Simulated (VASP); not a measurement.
# BePd (R-3m) in VASP: further runs, part 2 of 2

VASP 6.6.1.

## Step 4: Single point, r2SCAN

The input, POSCAR:

```
BePd
1.0
    2.8146330414     -0.0672437928     -0.0672437928
   -0.0672437928      2.8146330414     -0.0672437928
   -0.0672437928     -0.0672437928      2.8146330414
Be Pd
1 1
Direct
    0.0000000000      0.0000000000      0.0000000000
    0.5000000000      0.5000000000      0.5000000000
```

The input, INCAR.step1:

```
SYSTEM = BePd
PREC     = Accurate       ! precision mode
ENCUT    = 520            ! plane-wave cutoff, eV
ISMEAR   = 0              ! smearing method
SIGMA    = 0.15           ! smearing width, eV
LREAL    = .FALSE.        ! projectors in reciprocal space
LASPH    = .TRUE.         ! aspherical terms in the spheres
NELM     = 80             ! most SCF steps
NBANDS   = 13             ! bands
GGA      = PE             ! functional
ALGO     = Normal         ! electronic algorithm
EDIFF    = 1E-4           ! SCF threshold, eV
LWAVE    = .TRUE.         ! write WAVECAR
LCHARG   = .FALSE.        ! write CHGCAR
```

The input, INCAR.step2:

```
SYSTEM = BePd
PREC     = Accurate       ! precision mode
ENCUT    = 520            ! plane-wave cutoff, eV
EDIFF    = 1E-6           ! SCF threshold, eV
ISMEAR   = 0              ! smearing method
SIGMA    = 0.15           ! smearing width, eV
LREAL    = .FALSE.        ! projectors in reciprocal space
LASPH    = .TRUE.         ! aspherical terms in the spheres
NELM     = 80             ! most SCF steps
ALGO     = Normal         ! electronic algorithm
ISIF     = 2              ! what is computed and relaxed
LWAVE    = .FALSE.        ! write WAVECAR
LCHARG   = .FALSE.        ! write CHGCAR
METAGGA  = R2SCAN         ! meta-GGA
LMIXTAU  = .TRUE.       
NBANDS   = 13             ! bands
ISTART   = 1
```

The input, KPOINTS:

```
Automatic mesh
0
G
  18 18 18
  0 0 0
```

Potentials or basis: VASP PAW PBE potentials, release 64 (Be, Pd).

Command:

```console
> cat potpaw_PBE.64/Be/POTCAR potpaw_PBE.64/Pd/POTCAR > POTCAR
> cp INCAR.step1 INCAR
> mpirun -np 1 vasp_std > vasp.out
> cp INCAR.step2 INCAR
> mpirun -np 1 vasp_std > vasp.out
```

OUTCAR:

```text
SYSTEM = BePd
   PREC = Accurate
   ENCUT = 520
   EDIFF = 1E-6
   ISMEAR = 0
   LREAL = .FALSE.
   LASPH = .TRUE.
   NELM = 80
   ISIF = 2
   METAGGA = R2SCAN
   ISTART = 1

 ion  position               nearest neighbor table
   1  0.000  0.000  0.000-   2 2.32   2 2.32   2 2.48   2 2.48   2 2.48   2 2.48   2 2.48   2 2.48

   2  0.500  0.500  0.500-   1 2.32   1 2.32   1 2.48   1 2.48   1 2.48   1 2.48   1 2.48   1 2.48

  LATTYP: Found a trigonal (rhomboedric) cell.
 ALAT       =     2.8162390902
 COS(alpha) =    -0.0471569688

  Lattice vectors:

 A1 = (   2.8146330414,  -0.0672437928,  -0.0672437928)
 A2 = (  -0.0672437928,   2.8146330414,  -0.0672437928)
 A3 = (  -0.0672437928,  -0.0672437928,   2.8146330414)

Analysis of symmetry for initial positions (statically):
=====================================================================
 Subroutine PRICEL returns:
 Original cell was already a primitive cell.

 Routine SETGRP: Setting up the symmetry group for a
 trigonal (rhombohedral) supercell.

 Subroutine GETGRP returns: Found 12 space group operations
 (whereof 12 operations were pure point group operations)
 out of a pool of 12 trial point group operations.

The static configuration has the point symmetry D_3d.

Analysis of symmetry for dynamics (positions and initial velocities):
=====================================================================
 Subroutine PRICEL returns:
 Original cell was already a primitive cell.

 Routine SETGRP: Setting up the symmetry group for a
 trigonal (rhombohedral) supercell.

 Subroutine GETGRP returns: Found 12 space group operations
 (whereof 12 operations were pure point group operations)
 out of a pool of 12 trial point group operations.

The dynamic configuration has the point symmetry D_3d.

 Subroutine INISYM returns: Found 12 space group operations
 (whereof 12 operations are pure point group operations),
 and found     1 'primitive' translations

----------------------------------------------------------------------------------------
[... 118 lines left out ...]
   METAGGA = R2SCAN    functional components
   LHFCALC =     F    Hartree Fock is set to
   AEXX    =    0.0000 exact exchange contribution
   IVDW    =     0    specifies the selected vdW correction
   LEPSILON=     F    determine dielectric tensor
   LRPA    =     F    only Hartree local field effects (RPA)
 non-spin polarized calculation
 Gauss-broadening in eV      SIGMA  =   0.15
  energy-cutoff  :      520.00
  volume of cell :       22.26
 maximum number of plane-waves:       618
 NGX is ok and might be reduce to    24
   NGX = 11   NGY = 11   NGZ = 11

 number of electron      12.0000003 magnetization

 Free energy of the ion-electron system (eV)
  ---------------------------------------------------
  ext. energy  EPLUGINS =         0.00000000
  ---------------------------------------------------
  free energy    TOTEN  =       -28.41625441 eV

  energy without entropy =      -28.40760304  energy(sigma->0) =      -28.41192873

 E-fermi :   9.8565     XC(G=0): -13.4519

 val. band max:        9.8559914457   @ k =   0.5000   0.1667   0.1667
 cond. band min:       9.8587162653   @ k =   0.3889   0.3889   0.0000
 fundamental gap:      0.0027248196
 Fermi energy:         9.8564626509

 k-point     1 :       0.0000    0.0000    0.0000
  band No.  band energies     occupation
      1      -0.4172      2.00000
      2       4.0130      2.00000
      3       4.0130      2.00000
      4       7.1557      2.00000
      5       7.4028      2.00000
      6       7.4028      2.00000
      7      15.4792      0.00000
      8      15.8612      0.00000
      9      15.8612      0.00000
     10      24.6637      0.00000
     11      24.6637      0.00000
     12      27.9012      0.00000
     13      30.8221      0.00000
[... 354 lines left out ...]
  band No.  band energies     occupation
      1       0.5675      2.00000
      2       4.2475      2.00000
      3       4.4679      2.00000
      4       6.4226      2.00000
      5       6.6761      2.00000
      6       7.3420      2.00000
      7      12.9239      0.00000
      8      17.2652      0.00000
      9      17.4359      0.00000
     10      23.5476      0.00000
     11      26.3486      0.00000
     12      28.2750      0.00000
     13      30.1479      0.00000

 [... further k-points ...]
[... 5 lines left out ...]
  --------------------------------------------------------------------------------------
  -------------------------------------------------------------------------------------
  Total        0.1632047      0.1632047      0.1632047      0.6868681      0.6868681      0.6868681
  in kB       11.7471943     11.7471943     11.7471943     49.4395747     49.4395747     49.4395747
  external PRESSURE =      11.7471943 kB  Pullay stress =       0.0000000 kB

 VOLUME and BASIS-vectors are now :
 -----------------------------------------------------------------------------
  energy-cutoff  :      520.00
  volume of cell :       22.26
      direct lattice vectors                 reciprocal lattice vectors
     2.814633041 -0.067243793 -0.067243793     0.355702087  0.008705995  0.008705995
    -0.067243793  2.814633041 -0.067243793     0.008705995  0.355702087  0.008705995
    -0.067243793 -0.067243793  2.814633041     0.008705995  0.008705995  0.355702087

 POSITION                                       TOTAL-FORCE (eV/Angst)
 -----------------------------------------------------------------------------------
      0.00000      0.00000      0.00000         0.000000      0.000000      0.000000
      1.34007      1.34007      1.34007        -0.000000     -0.000000     -0.000000
 -----------------------------------------------------------------------------------
    total drift:                                0.000000     -0.000000     -0.000000

  FREE ENERGIE OF THE ION-ELECTRON SYSTEM (eV)
  ---------------------------------------------------
  free  energy   TOTEN  =       -28.4162544102 eV

  energy  without entropy=      -28.4076030444  energy(sigma->0) =      -28.41192873
```

OSZICAR.step1:

```text
N       E                     dE             d eps       ncg     rms          rms(c)
DAV:   1     0.484915259923E+02    0.48492E+02   -0.63132E+03 15200   0.878E+02
DAV:   2    -0.997057932290E+01   -0.58462E+02   -0.54664E+02 18005   0.187E+02
DAV:   3    -0.109989267040E+02   -0.10283E+01   -0.10262E+01 18555   0.252E+01
DAV:   4    -0.110053638287E+02   -0.64371E-02   -0.64364E-02 18056   0.228E+00
DAV:   5    -0.110054926480E+02   -0.12882E-03   -0.12882E-03 18934   0.313E-01    0.989E+00
DAV:   6    -0.102158955953E+02    0.78960E+00   -0.72362E+00 17375   0.198E+01    0.326E+00
DAV:   7    -0.101142442242E+02    0.10165E+00   -0.53003E-01 16525   0.592E+00    0.181E+00
DAV:   8    -0.100993330630E+02    0.14911E-01   -0.42451E-03 18680   0.481E-01    0.458E-01
DAV:   9    -0.100982197323E+02    0.11133E-02   -0.12134E-03 18420   0.218E-01    0.361E-02
DAV:  10    -0.100982263927E+02   -0.66604E-05   -0.20187E-05  9730   0.410E-02
   1 F= -.10098226E+02 E0= -.10093657E+02  d E =-.913884E-02
```

Wall time 8.1 min (1 thread of AMD EPYC 7R43 (Zen 3), shared host); peak memory 0.26 GiB.

What came out:

```
Free energy            : -28.4163 eV
Pressure               : 1.2 GPa
Band gap on the k mesh : zero (bands 6 and 7 overlap by 6.18 eV)
```

Caveat: the PAW data sets were made with another functional, which shifts forces and pressure a little.

## Step 5: Single point, r2SCAN

The input, POSCAR:

```
BePd
1.0
    2.8148674050      0.0731134391      0.0731134391
    0.0731134391      2.8148674050      0.0731134391
    0.0731134391      0.0731134391      2.8148674050
Be Pd
1 1
Direct
    0.0000000000      0.0000000000      0.0000000000
    0.5000000000      0.5000000000      0.5000000000
```

The input, INCAR.step1:

```
PREC = Accurate
ENCUT = 520
ISMEAR = 0
SIGMA = 0.15
LREAL = F
LASPH = T
NELM = 80
NBANDS = 13
GGA = PE
ALGO = Normal
EDIFF = 1E-4
LWAVE = T
LCHARG = F
```

The input, INCAR.step2:

```
PREC = Accurate
ENCUT = 520
EDIFF = 1E-6
ISMEAR = 0
SIGMA = 0.15
LREAL = F
LASPH = T
NELM = 80
ALGO = Normal
ISIF = 2
LWAVE = F
LCHARG = F
METAGGA = R2SCAN
LMIXTAU = T
NBANDS = 13
ISTART = 1
```

The input, KPOINTS:

```
Automatic mesh
0
Gamma
  18 18 18
```

Command:

```console
> cat potpaw_PBE.64/Be/POTCAR potpaw_PBE.64/Pd/POTCAR > POTCAR
> cp INCAR.step1 INCAR
> mpirun -np 1 vasp_std > vasp.out
> cp INCAR.step2 INCAR
> mpirun -np 1 vasp_std > vasp.out
```

It took 9.2 min on 1 thread of AMD EPYC 7R43 (Zen 3), shared host; peak memory 0.26 GiB.

The run converged. Its results:

```
Free energy            : -28.4213 eV
Pressure               : 1.1 GPa
Band gap on the k mesh : zero (bands 6 and 7 overlap by 5.59 eV)
```

Stress tensor (GPa, compression positive):
```
 1.09 -3.70 -3.70
-3.70  1.09 -3.70
-3.70 -3.70  1.09
```

Levels at points of the mesh, in eV from the Fermi level:
```tsv
k point	band 3	band 4	band 5	band 6	band 7	band 8	band 9	band 10
(0.00, 0.00, 0.00)	-5.84	-2.61	-2.61	-2.39	5.74	5.74	6.18	14.82
(0.50, 0.00, 0.00)	-5.05	-4.23	-3.93	-2.40	-0.02	10.81	11.23	11.77
(0.50, 0.50, 0.00)	-3.56	-3.53	-2.30	-1.58	-1.41	5.43	6.72	9.44
(0.50, 0.50, 0.50)	-6.72	-1.35	-1.35	4.11	5.98	6.28	6.46	6.46
```

Caveat: the PAW data sets were made with another functional, which shifts forces and pressure a little.

## Step 6: The runs side by side

```csv
cell,gap on the mesh (eV),pressure (GPa)
"a = 2.835 Å, angles 82.7°, 2 atoms",none,3.7
"a = 3.009 Å, angles 67.3°, 2 atoms",none,14.7
"a = 2.816 Å, angles 92.7°, 2 atoms",none,1.2
"a = 2.817 Å, angles 87.0°, 2 atoms",none,1.1
```

Alike in all rows: task single point; level r2SCAN; potentials or basis VASP PAW PBE potentials, release 64 (Be, Pd); no spin polarisation; k mesh 18 × 18 × 18; cutoff (eV) 520; smearing gaussian 0.15 eV.

Caveats: the PAW data sets were made with another functional, which shifts forces and pressure a little; the cell stands under pressure (at least some runs).

Absolute energies hang on the potentials; compare differences alone.

The gap in the log of VASP goes by the Fermi energy; the results here count the filled bands.